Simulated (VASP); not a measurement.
# Zr2As (P4_2/mnm) in VASP: a series of runs

Runs on Zr2As. Level: r2SCAN. Tasks: single point.

All numbers are computed with VASP 6.6.1; they aren't measurements. Logs are shortened: lines on timing, memory, paths and dates and some standing lists are left out, and cuts for length are marked.

### Step 1. The cell of the first run

It takes space group P4_2/mnm (No. 136, tetragonal). Conventional cell: a = 6.145 Å, b = 6.145 Å, c = 3.811 Å, α = 90.00°, β = 90.00°, γ = 90.00°. Zr (site symmetry m2m) has 3 As at 2.57 to 2.60 Å within 3.4 Å. Within 3.4 Å of As (site symmetry mmm) lie 6 Zr at 2.57 to 2.60 Å.

### Step 2. Single point, r2SCAN

File POSCAR:

```
Zr2As
1.0
    6.1447668993      0.0000000000      0.0000000000
    0.0000000000      6.1447668993      0.0000000000
    0.0000000000      0.0000000000      3.8110018161
Zr As
4 2
Direct
    0.2958513120      0.2958513120      0.0000000000
    0.7041486880      0.7041486880      0.0000000000
    0.7958513120      0.2041486880      0.5000000000
    0.2041486880      0.7958513120      0.5000000000
    0.0000000000      0.0000000000      0.0000000000
    0.5000000000      0.5000000000      0.5000000000
```

File INCAR.step1:

```
  PREC = Accurate
  ENCUT = 520
  ISMEAR = 0
  SIGMA = 0.1
  LREAL = False
  LASPH = True
  NELM = 60
  NBANDS = 38
  GGA = PE
  ALGO = Normal
  EDIFF = 1E-4
  LWAVE = True
  LCHARG = False
```

File INCAR.step2:

```
  PREC = Accurate
  ENCUT = 520
  EDIFF = 1E-6
  ISMEAR = 0
  SIGMA = 0.1
  LREAL = False
  LASPH = True
  NELM = 60
  ALGO = Normal
  ISIF = 2
  LWAVE = False
  LCHARG = True
  METAGGA = R2SCAN
  LMIXTAU = True
  LELF = True
  LVHAR = True
  NBANDS = 38
  ISTART = 1
```

File KPOINTS:

```
regular mesh
0
Gamma
  6 6 10
```

Potentials or basis: VASP PAW PBE potentials, release 64 (Zr_sv, As).

Launch:

```sh
cat potpaw_PBE.64/Zr_sv/POTCAR potpaw_PBE.64/As/POTCAR > POTCAR
cp INCAR.step1 INCAR
mpirun -np 1 vasp_std > vasp.out
cp INCAR.step2 INCAR
mpirun -np 1 vasp_std > vasp.out
```

OUTCAR:

```text
PREC = Accurate
   ENCUT = 520
   EDIFF = 1E-6
   ISMEAR = 0
   LREAL = False
   LASPH = True
   NELM = 60
   ISIF = 2
   METAGGA = R2SCAN
   ISTART = 1

 ion  position               nearest neighbor table
   1  0.296  0.296  0.000-   5 2.57   6 2.60   6 2.60   2 3.55   4 3.66   3 3.66   4 3.66   3 3.66
                             4 3.66   4 3.66   3 3.66   3 3.66
   2  0.704  0.704  0.000-   5 2.57   6 2.60   6 2.60   1 3.55   4 3.66   3 3.66   4 3.66   3 3.66
                             3 3.66   3 3.66   4 3.66   4 3.66
   3  0.796  0.204  0.500-   6 2.57   5 2.60   5 2.60   4 3.55   1 3.66   1 3.66   2 3.66   2 3.66
                             2 3.66   2 3.66   1 3.66   1 3.66
   4  0.204  0.796  0.500-   6 2.57   5 2.60   5 2.60   3 3.55   1 3.66   1 3.66   2 3.66   2 3.66
                             1 3.66   1 3.66   2 3.66   2 3.66
   5  0.000  0.000  0.000-   1 2.57   2 2.57   3 2.60   4 2.60   3 2.60   4 2.60
   6  0.500  0.500  0.500-   3 2.57   4 2.57   1 2.60   2 2.60   1 2.60   2 2.60

  LATTYP: Found a simple tetragonal cell.
 ALAT       =     6.1447668993
 C/A-ratio  =     0.6202028293

  Lattice vectors:

 A1 = (   6.1447668993,   0.0000000000,   0.0000000000)
 A2 = (   0.0000000000,   6.1447668993,   0.0000000000)
 A3 = (   0.0000000000,   0.0000000000,   3.8110018161)

Analysis of symmetry for initial positions (statically):
=====================================================================
 Subroutine PRICEL returns:
 Original cell was already a primitive cell.

 Routine SETGRP: Setting up the symmetry group for a
 simple tetragonal supercell.

 Subroutine GETGRP returns: Found 16 space group operations
 (whereof  8 operations were pure point group operations)
 out of a pool of 16 trial point group operations.

The static configuration has the point symmetry D_2h.
 The point group associated with its full space group is D_4h.

Analysis of symmetry for dynamics (positions and initial velocities):
=====================================================================
 Subroutine PRICEL returns:
 Original cell was already a primitive cell.

 Routine SETGRP: Setting up the symmetry group for a
 simple tetragonal supercell.

 Subroutine GETGRP returns: Found 16 space group operations
 (whereof  8 operations were pure point group operations)
 out of a pool of 16 trial point group operations.

The dynamic configuration has the point symmetry D_2h.
 The point group associated with its full space group is D_4h.

 Subroutine INISYM returns: Found 16 space group operations
 (whereof  8 operations are pure point group operations),
 and found     1 'primitive' translations

----------------------------------------------------------------------------------------

                                     Primitive cell

  volume of cell :     143.8964

  direct lattice vectors                    reciprocal lattice vectors
     6.144766899  0.000000000  0.000000000     0.162740103  0.000000000  0.000000000
     0.000000000  6.144766899  0.000000000     0.000000000  0.162740103  0.000000000
     0.000000000  0.000000000  3.811001816     0.000000000  0.000000000  0.262398196

  length of vectors
     6.144766899  6.144766899  3.811001816     0.162740103  0.162740103  0.262398196

  position of ions in fractional coordinates (direct lattice)
     0.295851312  0.295851312  0.000000000
     0.704148688  0.704148688  0.000000000
     0.795851312  0.204148688  0.500000000
     0.204148688  0.795851312  0.500000000
     0.000000000  0.000000000  0.000000000
     0.500000000  0.500000000  0.500000000

  ion indices of the primitive-cell ions
   primitive index   ion index
                 1           1
                 2           2
                 3           3
                 4           4
                 5           5
                 6           6

----------------------------------------------------------------------------------------

 KPOINTS: regular mesh

Automatic generation of k-mesh.
 Grid dimensions read from file:
 generate k-points for:    6    6   10

 Generating k-lattice:

  Cartesian coordinates                     Fractional coordinates (reciprocal lattice)
     0.027123351  0.000000000  0.000000000     0.166666667  0.000000000  0.000000000
     0.000000000  0.027123351  0.000000000     0.000000000  0.166666667  0.000000000
     0.000000000  0.000000000  0.026239820     0.000000000  0.000000000  0.100000000

  Length of vectors
     0.027123351  0.027123351  0.026239820

  Shift w.r.t. Gamma in fractional coordinates (k-lattice)
     0.000000000  0.000000000  0.000000000

 Subroutine IBZKPT returns following result:
 ===========================================

 Found     60 irreducible k-points:

 Following reciprocal coordinates:
            Coordinates               Weight
  0.000000  0.000000  0.000000      1.000000
  0.166667  0.000000  0.000000      4.000000
  0.333333  0.000000  0.000000      4.000000
  0.500000  0.000000  0.000000      2.000000
  0.166667  0.166667  0.000000      4.000000
  0.333333  0.166667  0.000000      8.000000
[... 16 lines left out ...]
  0.333333  0.000000  0.200000      8.000000
  0.500000  0.000000  0.200000      4.000000
 [... further k-points ...]
   k-points           NKPTS =     60   k-points in BZ     NKDIM =     60   number of bands    NBANDS=     38
   number of dos      NEDOS =    301   number of ions     NIONS =      6
   total plane-waves  NPLWV =  64512
   dimension x,y,z NGX =    48 NGY =   48 NGZ =   28
   dimension x,y,z NGXF=    96 NGYF=   96 NGZF=   56
   ions per type =               4   2
   NGX,Y,Z   is equivalent  to a cutoff of  12.99, 12.99, 12.21 a.u.
   NGXF,Y,Z  is equivalent  to a cutoff of  25.97, 25.97, 24.43 a.u.
 SYSTEM =  unknown system
   PREC   = accura    normal or accurate (medium, high low for compatibility)
   ISTART =      1    job   : 0-new  1-cont  2-samecut
   ICHARG =      0    charge: 1-file 2-atom 10-const
   ISPIN  =      1    spin polarized calculation?
   LNONCOLLINEAR =      F non collinear calculations
   LSORBIT =      F    spin-orbit coupling
   LASPH  =      T    aspherical Exc in radial PAW
   ENCUT  =  520.0 eV  38.22 Ry    6.18 a.u.  11.43 11.43  7.09*2*pi/ulx,y,z
   NELM   =     60;   NELMIN=  2; NELMDL=  0     # of ELM steps
   EDIFF  = 0.1E-05   stopping-criterion for ELM
   LREAL  =      F    real-space projection
   EDIFFG = 0.1E-04   stopping-criterion for IOM
   NSW    =      0    number of steps for IOM
   IBRION =     -1    ionic relax: 0-MD 1-quasi-New 2-CG
   NFREE  =      0    steps in history (QN), initial steepest desc. (CG)
   ISIF   =      2    stress and relaxation
   ISYM   =      2    0-nonsym 1-usesym 2-fastsym
   POTIM  = 0.5000    time-step for ionic-motion
   TEBEG  =    0.0;   TEEND  =   0.0 temperature during run
   PSTRESS=    0.0 pullay stress
   NELECT =      58.0000    total number of electrons
   NUPDOWN=      -1.0000    fix difference up-down
   EMIN   =  10.00;   EMAX   =-10.00  energy-range for DOS
   EFERMI =   0.00;   METHOD = LEGACY
   ISMEAR =     0;   SIGMA  =   0.10  broadening in eV -4-tet -1-fermi 0-gaus
   EFERMI_NEDOS =   21; number of points for ismear=-14 and -15
   IALGO  =     38    algorithm
   IMIX   =      4    mixing-type and parameters
     AMIX     =   0.40;   BMIX     =  1.00
     AMIX_MAG =   1.60;   BMIX_MAG =  1.00
  volume/ion in A,a.u.               =      23.98       161.84
  Fermi-wavevector in a.u.,A,eV,Ry     =   1.209300  2.285246 19.897259  1.462407
  Thomas-Fermi vector in A             =   2.344882
   LORBIT       =      0    0 simple, 1 ext, 2 COOP (PROOUT), +10 PAW based schemes
   METAGGA = R2SCAN    functional components
   LHFCALC =     F    Hartree Fock is set to
   AEXX    =    0.0000 exact exchange contribution
   IVDW    =     0    specifies the selected vdW correction
   LEPSILON=     F    determine dielectric tensor
   LRPA    =     F    only Hartree local field effects (RPA)
 non-spin polarized calculation
 Gauss-broadening in eV      SIGMA  =   0.10
  energy-cutoff  :      520.00
  volume of cell :      143.90
 maximum number of plane-waves:      3898
 NGX is ok and might be reduce to    48
   NGX = 23   NGY = 23   NGZ = 15

 number of electron      58.0000003 magnetization

 Free energy of the ion-electron system (eV)
  ---------------------------------------------------
  ext. energy  EPLUGINS =         0.00000000
  ---------------------------------------------------
  free energy    TOTEN  =      -124.07783943 eV

  energy without entropy =     -124.06034705  energy(sigma->0) =     -124.06909324

 E-fermi :   7.2560     XC(G=0): -11.1133

 val. band max:        7.2554501684   @ k =   0.5000   0.5000   0.2000
 cond. band min:       7.2995382288   @ k =   0.3333   0.3333   0.2000
 fundamental gap:      0.0440880604
 Fermi energy:         7.2559622332

 k-point     1 :       0.0000    0.0000    0.0000
  band No.  band energies     occupation
      1     -43.8395      2.00000
      2     -43.8099      2.00000
      3     -43.8099      2.00000
      4     -43.7975      2.00000
      5     -21.5106      2.00000
      6     -21.2552      2.00000
[... 30 lines left out ...]
     37       9.9751      0.00000
     38      10.2210      0.00000

 k-point     2 :       0.1667    0.0000    0.0000
  band No.  band energies     occupation
      1     -43.8376      2.00000
      2     -43.8122      2.00000
      3     -43.8090      2.00000
      4     -43.7980      2.00000
      5     -21.4947      2.00000
      6     -21.2781      2.00000
[... 30 lines left out ...]
     37       9.7583      0.00000
     38       9.9833      0.00000

 k-point     3 :       0.3333    0.0000    0.0000
  band No.  band energies     occupation
      1     -43.8326      2.00000
      2     -43.8181      2.00000
      3     -43.8063      2.00000
      4     -43.7999      2.00000
      5     -21.4515      2.00000
      6     -21.3298      2.00000
[... 30 lines left out ...]
     37       9.1760      0.00000
[... 781 lines left out ...]
 k-point    23 :       0.3333    0.0000    0.2000
  band No.  band energies     occupation
      1     -43.8276      2.00000
      2     -43.8151      2.00000
      3     -43.8050      2.00000
      4     -43.8005      2.00000
      5     -21.4245      2.00000
      6     -21.3123      2.00000
[... 30 lines left out ...]
     37       9.7248      0.00000
     38      10.0660      0.00000

 k-point    24 :       0.5000    0.0000    0.2000
  band No.  band energies     occupation
      1     -43.8216      2.00000
      2     -43.8216      2.00000
      3     -43.8025      2.00000
      4     -43.8025      2.00000
      5     -21.3708      2.00000
      6     -21.3708      2.00000
[... 30 lines left out ...]
     37       9.8050      0.00000
     38       9.8050      0.00000

 [... further k-points ...]

------------------------ aborting loop because EDIFF is reached ----------------------------------------

  FORCE on cell =-STRESS in cart. coord.  units (eV):
  Direction    XX          YY          ZZ          XY          YZ          ZX
  --------------------------------------------------------------------------------------
  -------------------------------------------------------------------------------------
  Total        0.1039054      0.1039054      0.1445943     -0.0000000      0.0000000      0.0000000
  in kB        1.1569077      1.1569077      1.6099481     -0.0000000      0.0000000      0.0000000
  external PRESSURE =       1.3079212 kB  Pullay stress =       0.0000000 kB

 VOLUME and BASIS-vectors are now :
 -----------------------------------------------------------------------------
  energy-cutoff  :      520.00
  volume of cell :      143.90
      direct lattice vectors                 reciprocal lattice vectors
     6.144766899  0.000000000  0.000000000     0.162740103  0.000000000  0.000000000
     0.000000000  6.144766899  0.000000000     0.000000000  0.162740103  0.000000000
     0.000000000  0.000000000  3.811001816     0.000000000  0.000000000  0.262398196

 POSITION                                       TOTAL-FORCE (eV/Angst)
 -----------------------------------------------------------------------------------
      1.81794      1.81794      0.00000        -0.004165     -0.004165      0.000000
      4.32683      4.32683      0.00000         0.004165      0.004165     -0.000000
      4.89032      1.25445      1.90550        -0.004165      0.004165     -0.000000
      1.25445      4.89032      1.90550         0.004165     -0.004165      0.000000
      0.00000      0.00000      0.00000         0.000000      0.000000      0.000000
      3.07238      3.07238      1.90550         0.000000      0.000000      0.000000
 -----------------------------------------------------------------------------------
    total drift:                               -0.000000      0.000000     -0.000000

  FREE ENERGIE OF THE ION-ELECTRON SYSTEM (eV)
  ---------------------------------------------------
  free  energy   TOTEN  =      -124.0778394327 eV

  energy  without entropy=     -124.0603470456  energy(sigma->0) =     -124.06909324
```

Run time: 7 min. Hardware: 1 thread of Intel Xeon 6975P-C (Granite Rapids), shared host; peak memory 0.43 GiB.

Results:

```
Free energy            : -124.0778 eV
Pressure               : 0.1 GPa
Largest force          : 0.006 eV/Å
Band gap on the k mesh : zero (bands 29 and 30 overlap by 1.77 eV)
```

Forces in eV/Å, atoms in the order of the input:
```
Zr  -0.004 -0.004  0.000
Zr   0.004  0.004  0.000
Zr  -0.004  0.004  0.000
Zr   0.004 -0.004  0.000
As   0.000  0.000  0.000
As   0.000  0.000  0.000
```

Caveat: the PAW data sets were made with another functional, which shifts forces and pressure a little.

[end of part 1 of 3]

The gap in the log of VASP goes by the Fermi energy; the results here count the filled bands.